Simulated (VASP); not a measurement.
# Si (Fmmm) in VASP: notebook

Runs on Si. Level: PBE. Tasks: single point.

Everything below comes from runs of VASP 6.6.1. Logs are shortened: lines on timing, memory, paths and dates and some standing lists are left out, and cuts for length are marked.

## (1) The cell of the first run

It takes space group Fmmm (No. 69, orthorhombic). Conventional cell: a = 4.845 Å, b = 5.320 Å, c = 9.286 Å, α = 90.00°, β = 90.00°, γ = 90.00°. Si (site symmetry m2m) has 8 Si at 2.42 to 2.90 Å within 3.2 Å. Within 3.4 Å of Si (site symmetry mm2) lie 12 Si at 2.48 to 3.39 Å.

## (2) Single point, PBE

Contents of INCAR:

```
SYSTEM = Si
ALGO = Normal ; EDIFF = 1E-7
ENCUT = 520 ; GGA = PE
ISIF = 2 ; ISMEAR = 1
LASPH = .TRUE. ; LCHARG = .FALSE.
LREAL = .FALSE. ; LWAVE = .FALSE.
NBANDS = 16 ; NELM = 60
PREC = Accurate ; SIGMA = 0.5
```

Contents of KPOINTS:

```
k-points
0
G
  8 8 8
  0 0 0
```

Contents of POSCAR:

```
Si
1.0
    5.3511466949      0.0000003674      0.0000001029
    4.0289886768      3.3457945853     -0.0000000032
    1.3221577131      0.1615227820      3.3418931979
Si
4
Direct
    0.7273940000      0.2726060000      0.7273940000
    0.2726060000      0.7273940000      0.2726060000
    0.7797690000      0.7797690000      0.2202310000
    0.2202310000      0.2202310000      0.7797690000
```

Potentials or basis: VASP PAW PBE potentials, release 64 (Si).

Run with:

```bash
$ cat potpaw_PBE.64/Si/POTCAR > POTCAR
$ mpirun -np 1 vasp_std > vasp.out
```

OUTCAR:

```text
SYSTEM = Si
   EDIFF = 1E-7
   ENCUT = 520
   GGA = PE
   ISIF = 2
   ISMEAR = 1
   LASPH = .TRUE.
   LREAL = .FALSE.
   NELM = 60
   PREC = Accurate

 ion  position               nearest neighbor table
   1  0.727  0.273  0.727-   2 2.42   2 2.43   2 2.43   4 2.51   3 2.51   4 2.87   3 2.87   2 2.90

   2  0.273  0.727  0.273-   1 2.42   1 2.43   1 2.43   3 2.51   4 2.51   3 2.87   4 2.87   1 2.90

   3  0.780  0.780  0.220-   4 2.48   4 2.48   2 2.51   1 2.51   4 2.72   4 2.72   2 2.87   1 2.87

   4  0.220  0.220  0.780-   3 2.48   3 2.48   1 2.51   2 2.51   3 2.72   3 2.72   1 2.87   2 2.87

  LATTYP: Found a face centered orthorhombic cell.
 ALAT       =     4.8445352692
 B/A-ratio  =     1.0981026658
 C/A-ratio  =     1.9168994723

  Lattice vectors:

 A1 = (   5.3511466949,   0.0000003674,   0.0000001029)
 A2 = (   4.0289886768,   3.3457945853,  -0.0000000032)
 A3 = (   1.3221577131,   0.1615227820,   3.3418931979)

Analysis of symmetry for initial positions (statically):
=====================================================================
 Subroutine PRICEL returns:
 Original cell was already a primitive cell.

 Routine SETGRP: Setting up the symmetry group for a
 face centered orthorhombic supercell.

 Subroutine GETGRP returns: Found  8 space group operations
 (whereof  8 operations were pure point group operations)
 out of a pool of  8 trial point group operations.

The static configuration has the point symmetry D_2h.

Analysis of symmetry for dynamics (positions and initial velocities):
=====================================================================
 Subroutine PRICEL returns:
 Original cell was already a primitive cell.

 Routine SETGRP: Setting up the symmetry group for a
 face centered orthorhombic supercell.

 Subroutine GETGRP returns: Found  8 space group operations
 (whereof  8 operations were pure point group operations)
 out of a pool of  8 trial point group operations.

The dynamic configuration has the point symmetry D_2h.

 Subroutine INISYM returns: Found  8 space group operations
 (whereof  8 operations are pure point group operations),
 and found     1 'primitive' translations

----------------------------------------------------------------------------------------

                                     Primitive cell

  volume of cell :      59.8327

  direct lattice vectors                    reciprocal lattice vectors
     5.351146695  0.000000367  0.000000103     0.186875850 -0.225034940 -0.063057394
     4.028988677  3.345794585 -0.000000003    -0.000000020  0.298882689 -0.014445805
     1.322157713  0.161522782  3.341893198    -0.000000006  0.000000007  0.299231587

  length of vectors
     5.351146695  5.237088042  3.597560392     0.299231587  0.299231587  0.299231587

  position of ions in fractional coordinates (direct lattice)
     0.727394000  0.272606000  0.727394000
     0.272606000  0.727394000  0.272606000
     0.779769000  0.779769000  0.220231000
     0.220231000  0.220231000  0.779769000

  ion indices of the primitive-cell ions
   primitive index   ion index
                 1           1
                 2           2
                 3           3
                 4           4

----------------------------------------------------------------------------------------

 KPOINTS: k-points

Automatic generation of k-mesh.
 Grid dimensions read from file:
 generate k-points for:    8    8    8

 Generating k-lattice:

  Cartesian coordinates                     Fractional coordinates (reciprocal lattice)
     0.023359481 -0.028129368 -0.007882174     0.125000000  0.000000000  0.000000000
    -0.000000003  0.037360336 -0.001805726    -0.000000000  0.125000000 -0.000000000
    -0.000000001  0.000000001  0.037403948     0.000000000 -0.000000000  0.125000000

  Length of vectors
     0.037403948  0.037403948  0.037403948

  Shift w.r.t. Gamma in fractional coordinates (k-lattice)
     0.000000000  0.000000000  0.000000000

 Subroutine IBZKPT returns following result:
 ===========================================

 Found     95 irreducible k-points:

 Following reciprocal coordinates:
            Coordinates               Weight
  0.000000  0.000000  0.000000      1.000000
  0.125000  0.000000  0.000000      8.000000
  0.250000  0.000000  0.000000      8.000000
  0.375000  0.000000  0.000000      8.000000
  0.500000  0.000000  0.000000      4.000000
  0.125000  0.125000  0.000000      2.000000
[... 16 lines left out ...]
  0.250000  0.000000  0.125000      8.000000
  0.375000  0.000000  0.125000      8.000000
 [... further k-points ...]
   k-points           NKPTS =     95   k-points in BZ     NKDIM =     95   number of bands    NBANDS=     16
   number of dos      NEDOS =    301   number of ions     NIONS =      4
   total plane-waves  NPLWV =  44800
   dimension x,y,z NGX =    40 NGY =   40 NGZ =   28
   dimension x,y,z NGXF=    80 NGYF=   80 NGZF=   56
   ions per type =               4
   NGX,Y,Z   is equivalent  to a cutoff of  12.43, 12.70, 12.94 a.u.
   NGXF,Y,Z  is equivalent  to a cutoff of  24.85, 25.40, 25.88 a.u.
 SYSTEM =  Si
   PREC   = accura    normal or accurate (medium, high low for compatibility)
   ISTART =      0    job   : 0-new  1-cont  2-samecut
   ICHARG =      2    charge: 1-file 2-atom 10-const
   ISPIN  =      1    spin polarized calculation?
   LNONCOLLINEAR =      F non collinear calculations
   LSORBIT =      F    spin-orbit coupling
   LASPH  =      T    aspherical Exc in radial PAW
   ENCUT  =  520.0 eV  38.22 Ry    6.18 a.u.   9.95  9.74  6.69*2*pi/ulx,y,z
   NELM   =     60;   NELMIN=  2; NELMDL= -5     # of ELM steps
   EDIFF  = 0.1E-06   stopping-criterion for ELM
   LREAL  =      F    real-space projection
   EDIFFG = 0.1E-05   stopping-criterion for IOM
   NSW    =      0    number of steps for IOM
   IBRION =     -1    ionic relax: 0-MD 1-quasi-New 2-CG
   NFREE  =      0    steps in history (QN), initial steepest desc. (CG)
   ISIF   =      2    stress and relaxation
   ISYM   =      2    0-nonsym 1-usesym 2-fastsym
   POTIM  = 0.5000    time-step for ionic-motion
   TEBEG  =    0.0;   TEEND  =   0.0 temperature during run
   PSTRESS=    0.0 pullay stress
   NELECT =      16.0000    total number of electrons
   NUPDOWN=      -1.0000    fix difference up-down
   EMIN   =  10.00;   EMAX   =-10.00  energy-range for DOS
   EFERMI =   0.00;   METHOD = LEGACY
   ISMEAR =     1;   SIGMA  =   0.50  broadening in eV -4-tet -1-fermi 0-gaus
   EFERMI_NEDOS =   21; number of points for ismear=-14 and -15
   IALGO  =     38    algorithm
   IMIX   =      4    mixing-type and parameters
     AMIX     =   0.40;   BMIX     =  1.00
     AMIX_MAG =   1.60;   BMIX_MAG =  1.00
  volume/ion in A,a.u.               =      14.96       100.94
  Fermi-wavevector in a.u.,A,eV,Ry     =   1.054715  1.993123 15.135454  1.112424
  Thomas-Fermi vector in A             =   2.189886
   LORBIT       =      0    0 simple, 1 ext, 2 COOP (PROOUT), +10 PAW based schemes
   GGA     = PE    functional components
   LHFCALC =     F    Hartree Fock is set to
   AEXX    =    0.0000 exact exchange contribution
   IVDW    =     0    specifies the selected vdW correction
   LEPSILON=     F    determine dielectric tensor
   LRPA    =     F    only Hartree local field effects (RPA)
 non-spin polarized calculation
 Methfessel and Paxton  Order N= 1 SIGMA  =   0.50
  energy-cutoff  :      520.00
  volume of cell :       59.83
 maximum number of plane-waves:      1630
   NGX = 19   NGY = 19   NGZ = 13

 number of electron      16.0000000 magnetization

 Free energy of the ion-electron system (eV)
  ---------------------------------------------------
  ext. energy  EPLUGINS =         0.00000000
  ---------------------------------------------------
  free energy    TOTEN  =       -20.47363703 eV

  energy without entropy =      -20.47161885  energy(sigma->0) =      -20.47296430

 E-fermi :   9.3780     XC(G=0): -10.9801

 val. band max:        9.3455142326   @ k =   0.1250   0.0000   0.1250
 cond. band min:       9.3796214576   @ k =   0.5000   0.5000   0.0000
 fundamental gap:      0.0341072250
 Fermi energy:         9.3779744326

 k-point     1 :       0.0000    0.0000    0.0000
  band No.  band energies     occupation
      1      -4.5256      2.00000
      2       1.5955      2.00000
      3       2.5380      2.00000
      4       6.6485      2.00000
      5       7.0926      2.00000
      6       7.1096      2.00000
[... 8 lines left out ...]
     15      17.8599     -0.00000
     16      17.9900     -0.00000

 k-point     2 :       0.1250    0.0000    0.0000
  band No.  band energies     occupation
      1      -4.3248      2.00000
      2       1.3289      2.00000
      3       3.1602      2.00000
      4       4.9022      2.00000
      5       5.7462      2.00000
      6       6.9250      2.00000
[... 8 lines left out ...]
     15      17.2587     -0.00000
     16      17.9589     -0.00000

 k-point     3 :       0.2500    0.0000    0.0000
  band No.  band energies     occupation
      1      -3.7240      2.00000
      2       1.1590      2.00000
      3       2.4886      2.00000
      4       4.0956      2.00000
      5       4.5871      2.00000
      6       7.1138      2.00000
[... 8 lines left out ...]
     15      16.1386     -0.00000
     16      17.4496     -0.00000

 k-point     4 :       0.3750    0.0000    0.0000
  band No.  band energies     occupation
      1      -2.7284      2.00000
      2       0.4091      2.00000
      3       1.3255      2.00000
      4       2.8862      2.00000
      5       6.1663      2.00000
      6       7.4892      2.00000
[... 8 lines left out ...]
     15      16.9591     -0.00000
     16      17.1878     -0.00000

 k-point     5 :       0.5000    0.0000    0.0000
  band No.  band energies     occupation
      1      -1.4191      2.00000
      2      -1.2690      2.00000
      3       1.6729      2.00000
      4       2.1700      2.00000
      5       7.7124      2.00003
      6       7.9628      2.00047
[... 8 lines left out ...]
     15      16.9801     -0.00000
     16      17.1303     -0.00000

 k-point     6 :       0.1250    0.1250    0.0000
  band No.  band energies     occupation
      1      -4.4219      2.00000
      2       0.4902      2.00000
      3       3.8070      2.00000
      4       6.4059      2.00000
      5       6.5876      2.00000
      6       7.0374      2.00000
[... 8 lines left out ...]
     15      16.8839     -0.00000
     16      17.3081     -0.00000
[... 267 lines left out ...]
 k-point    21 :       0.5000    0.5000    0.0000
  band No.  band energies     occupation
      1      -3.0461      2.00000
      2      -2.6637      2.00000
      3       5.5360      2.00000
      4       5.7174      2.00000
      5       6.6946      2.00000
      6       6.9135      2.00000
[... 8 lines left out ...]
     15      15.4492     -0.00000
     16      15.7561     -0.00000

 k-point    22 :       0.1250    0.0000    0.1250
  band No.  band energies     occupation
      1      -4.2074      2.00000
      2       1.8931      2.00000
      3       2.8204      2.00000
      4       4.9625      2.00000
      5       5.4139      2.00000
      6       6.1595      2.00000
[... 8 lines left out ...]
     15      17.6671     -0.00000
     16      17.7928     -0.00000

 k-point    23 :       0.2500    0.0000    0.1250
  band No.  band energies     occupation
      1      -3.6897      2.00000
      2       1.9182      2.00000
      3       3.0149      2.00000
      4       3.7374      2.00000
      5       4.1600      2.00000
      6       6.2345      2.00000
[... 8 lines left out ...]
     15      16.1450     -0.00000
     16      16.9586     -0.00000

 k-point    24 :       0.3750    0.0000    0.1250
  band No.  band energies     occupation
      1      -2.7760      2.00000
      2       0.9768      2.00000
      3       1.9891      2.00000
      4       2.7309      2.00000
      5       5.3661      2.00000
      6       6.9305      2.00000
[... 8 lines left out ...]
     15      16.5805     -0.00000
     16      17.0154     -0.00000

 [... further k-points ...]
[... 5 lines left out ...]
  --------------------------------------------------------------------------------------
  -------------------------------------------------------------------------------------
  Total        1.1004528      1.2668968      1.2659395     -0.0917878      0.0099030      0.0963313
  in kB       29.4675037     33.9244760     33.8988427     -2.4578578      0.2651797      2.5795215
  external PRESSURE =      32.4302742 kB  Pullay stress =       0.0000000 kB

 VOLUME and BASIS-vectors are now :
 -----------------------------------------------------------------------------
  energy-cutoff  :      520.00
  volume of cell :       59.83
      direct lattice vectors                 reciprocal lattice vectors
     5.351146695  0.000000367  0.000000103     0.186875850 -0.225034940 -0.063057394
     4.028988677  3.345794585 -0.000000003    -0.000000020  0.298882689 -0.014445805
     1.322157713  0.161522782  3.341893198    -0.000000006  0.000000007  0.299231587

 POSITION                                       TOTAL-FORCE (eV/Angst)
 -----------------------------------------------------------------------------------
      5.95245      1.02957      2.43087         0.001068     -0.001286      0.001350
      4.74985      2.47774      0.91102        -0.001068      0.001286     -0.001350
      7.60552      2.64452      0.73599        -0.100335     -0.039649      0.041612
      3.09677      0.86280      2.60590         0.100335      0.039649     -0.041612
 -----------------------------------------------------------------------------------
    total drift:                               -0.000000      0.000000     -0.000000

  FREE ENERGIE OF THE ION-ELECTRON SYSTEM (eV)
  ---------------------------------------------------
  free  energy   TOTEN  =       -20.4736370285 eV

  energy  without entropy=      -20.4716188473  energy(sigma->0) =      -20.47296430
```

Run time: 2.2 min. Hardware: 1 thread of Intel Xeon 8259CL, shared host; peak memory 0.22 GiB.

What came out:

```yaml
Free_energy: -20.4736 eV
Pressure: 3.2 GPa
Largest_force: 0.116 eV/Å
Band_gap_on_the_k_mesh: zero (bands 8 and 9 overlap by 3.75 eV)
```

Forces in eV/Å, atoms in the order of the input:
```
Si   0.001 -0.001  0.001
Si  -0.001  0.001 -0.001
Si  -0.100 -0.040  0.042
Si   0.100  0.040 -0.042
```

Caveat: the cell stands under pressure; so wide a smearing shifts energies and pressures.

## (3) Single point, PBE

Contents of INCAR:

```
PREC = Accurate ; ENCUT = 520
EDIFF = 1E-7 ; ISMEAR = 1
SIGMA = 0.3 ; LREAL = F
LASPH = T ; NELM = 80
ALGO = Normal ; ISIF = 2
LWAVE = F ; LCHARG = F
GGA = PE ; NBANDS = 16
```

Contents of KPOINTS:

```
regular mesh
0
Gamma
  8 8 8
```

POSCAR is that of step 2.

Potentials or basis: VASP PAW PBE potentials, release 64 (Si).

Run with:

```bash
$ cat potpaw_PBE.64/Si/POTCAR > POTCAR
$ mpirun -np 1 vasp_std > vasp.out
```

Run time: 2.5 min. Hardware: 1 thread of Intel Xeon 8259CL, shared host; peak memory 0.22 GiB.

Results (log left out):

| Quantity | Value |
| --- | --- |
| Free energy | -20.4720 eV |
| Pressure | 3.3 GPa |
| Largest force | 0.110 eV/Å |
| Band gap on the k mesh | zero (bands 8 and 9 overlap by 3.75 eV) |

Forces in eV/Å, atoms in the order of the input:
```
Si   0.004 -0.005  0.005
Si  -0.004  0.005 -0.005
Si  -0.095 -0.038  0.040
Si   0.095  0.038 -0.040
```

Stress tensor (GPa, compression positive):
```
 2.84 -0.30  0.32
-0.30  3.55  0.18
 0.32  0.18  3.53
```

Levels at points of the mesh, in eV from the Fermi level:
| k point | band 4 | band 5 | band 6 | band 7 | band 8 | band 9 | band 10 | band 11 | band 12 | band 13 |
| --- | --- | --- | --- | --- | --- | --- | --- | --- | --- | --- |
| (0.00, 0.00, 0.00) | -2.72 | -2.28 | -2.26 | -1.91 | -1.87 | -1.36 | 1.23 | 1.81 | 5.05 | 6.19 |
| (0.50, 0.00, 0.00) | -7.20 | -1.66 | -1.41 | -1.27 | 0.22 | 0.41 | 0.55 | 3.07 | 3.12 | 4.48 |
| (0.50, 0.50, 0.00) | -3.66 | -2.68 | -2.46 | 0.01 | 0.98 | 1.85 | 2.82 | 2.92 | 3.29 | 3.86 |
| (0.50, 0.00, 0.50) | -6.84 | -5.62 | -5.20 | -2.99 | -2.56 | -2.04 | -1.75 | 5.18 | 6.18 | 7.47 |
| (0.00, 0.50, 0.50) | -6.95 | -6.92 | -6.47 | -2.48 | -2.08 | -1.77 | 1.30 | 4.59 | 5.23 | 5.73 |

Caveat: the cell stands under pressure; so wide a smearing shifts energies and pressures.

## (4) Single point, PBE

Contents of INCAR:

```
SYSTEM = Si
PREC     = Accurate       ! precision mode
ENCUT    = 520            ! plane-wave cutoff, eV
EDIFF    = 1E-6           ! SCF threshold, eV
ISMEAR   = 1              ! smearing method
SIGMA    = 0.2            ! smearing width, eV
LREAL    = .False.        ! projectors in reciprocal space
LASPH    = .True.         ! aspherical terms in the spheres
NELM     = 60             ! most SCF steps
ALGO     = Normal         ! electronic algorithm
ISIF     = 2              ! what is computed and relaxed
LWAVE    = .False.        ! write WAVECAR
LCHARG   = .True.         ! write CHGCAR
GGA      = PE             ! functional
LELF     = .True.         ! ELF
LVHAR    = .True.       
NBANDS   = 16             ! bands
```

Contents of KPOINTS:

```
Automatic mesh
0
Gamma
  8 8 8
  0 0 0
```

POSCAR is that of step 3.

Run with:

```bash
$ cat potpaw_PBE.64/Si/POTCAR > POTCAR
$ mpirun -np 1 vasp_std > vasp.out
```

Wall time 2.2 min (1 thread of Intel Xeon 8259CL, shared host); peak memory 0.22 GiB.

Results (log left out):

```
Free energy            : -20.4711 eV
Pressure               : 3.3 GPa
Largest force          : 0.111 eV/Å
Band gap on the k mesh : zero (bands 8 and 9 overlap by 3.75 eV)
```

Forces on the atoms (eV/Å):
```
Si   0.007 -0.008  0.009
Si  -0.007  0.008 -0.009
Si  -0.096 -0.038  0.040
Si   0.096  0.038 -0.040
```

Stress tensor (GPa, compression positive):
```
 2.69 -0.43  0.45
-0.43  3.66  0.23
 0.45  0.23  3.63
```

Levels at points of the mesh, in eV from the Fermi level:
| k point | band 4 | band 5 | band 6 | band 7 | band 8 | band 9 | band 10 | band 11 | band 12 | band 13 |
| --- | --- | --- | --- | --- | --- | --- | --- | --- | --- | --- |
| (0.00, 0.00, 0.00) | -2.72 | -2.27 | -2.26 | -1.90 | -1.86 | -1.35 | 1.24 | 1.82 | 5.06 | 6.20 |
| (0.50, 0.00, 0.00) | -7.19 | -1.65 | -1.40 | -1.26 | 0.23 | 0.42 | 0.56 | 3.08 | 3.13 | 4.48 |
| (0.50, 0.50, 0.00) | -3.65 | -2.67 | -2.45 | 0.02 | 0.99 | 1.86 | 2.83 | 2.93 | 3.30 | 3.87 |
| (0.50, 0.00, 0.50) | -6.84 | -5.61 | -5.19 | -2.98 | -2.55 | -2.03 | -1.74 | 5.19 | 6.19 | 7.48 |
| (0.00, 0.50, 0.50) | -6.95 | -6.91 | -6.46 | -2.47 | -2.07 | -1.76 | 1.31 | 4.60 | 5.24 | 5.74 |

Caveat: the cell stands under pressure.

(Part 1 of 2 ends here.)
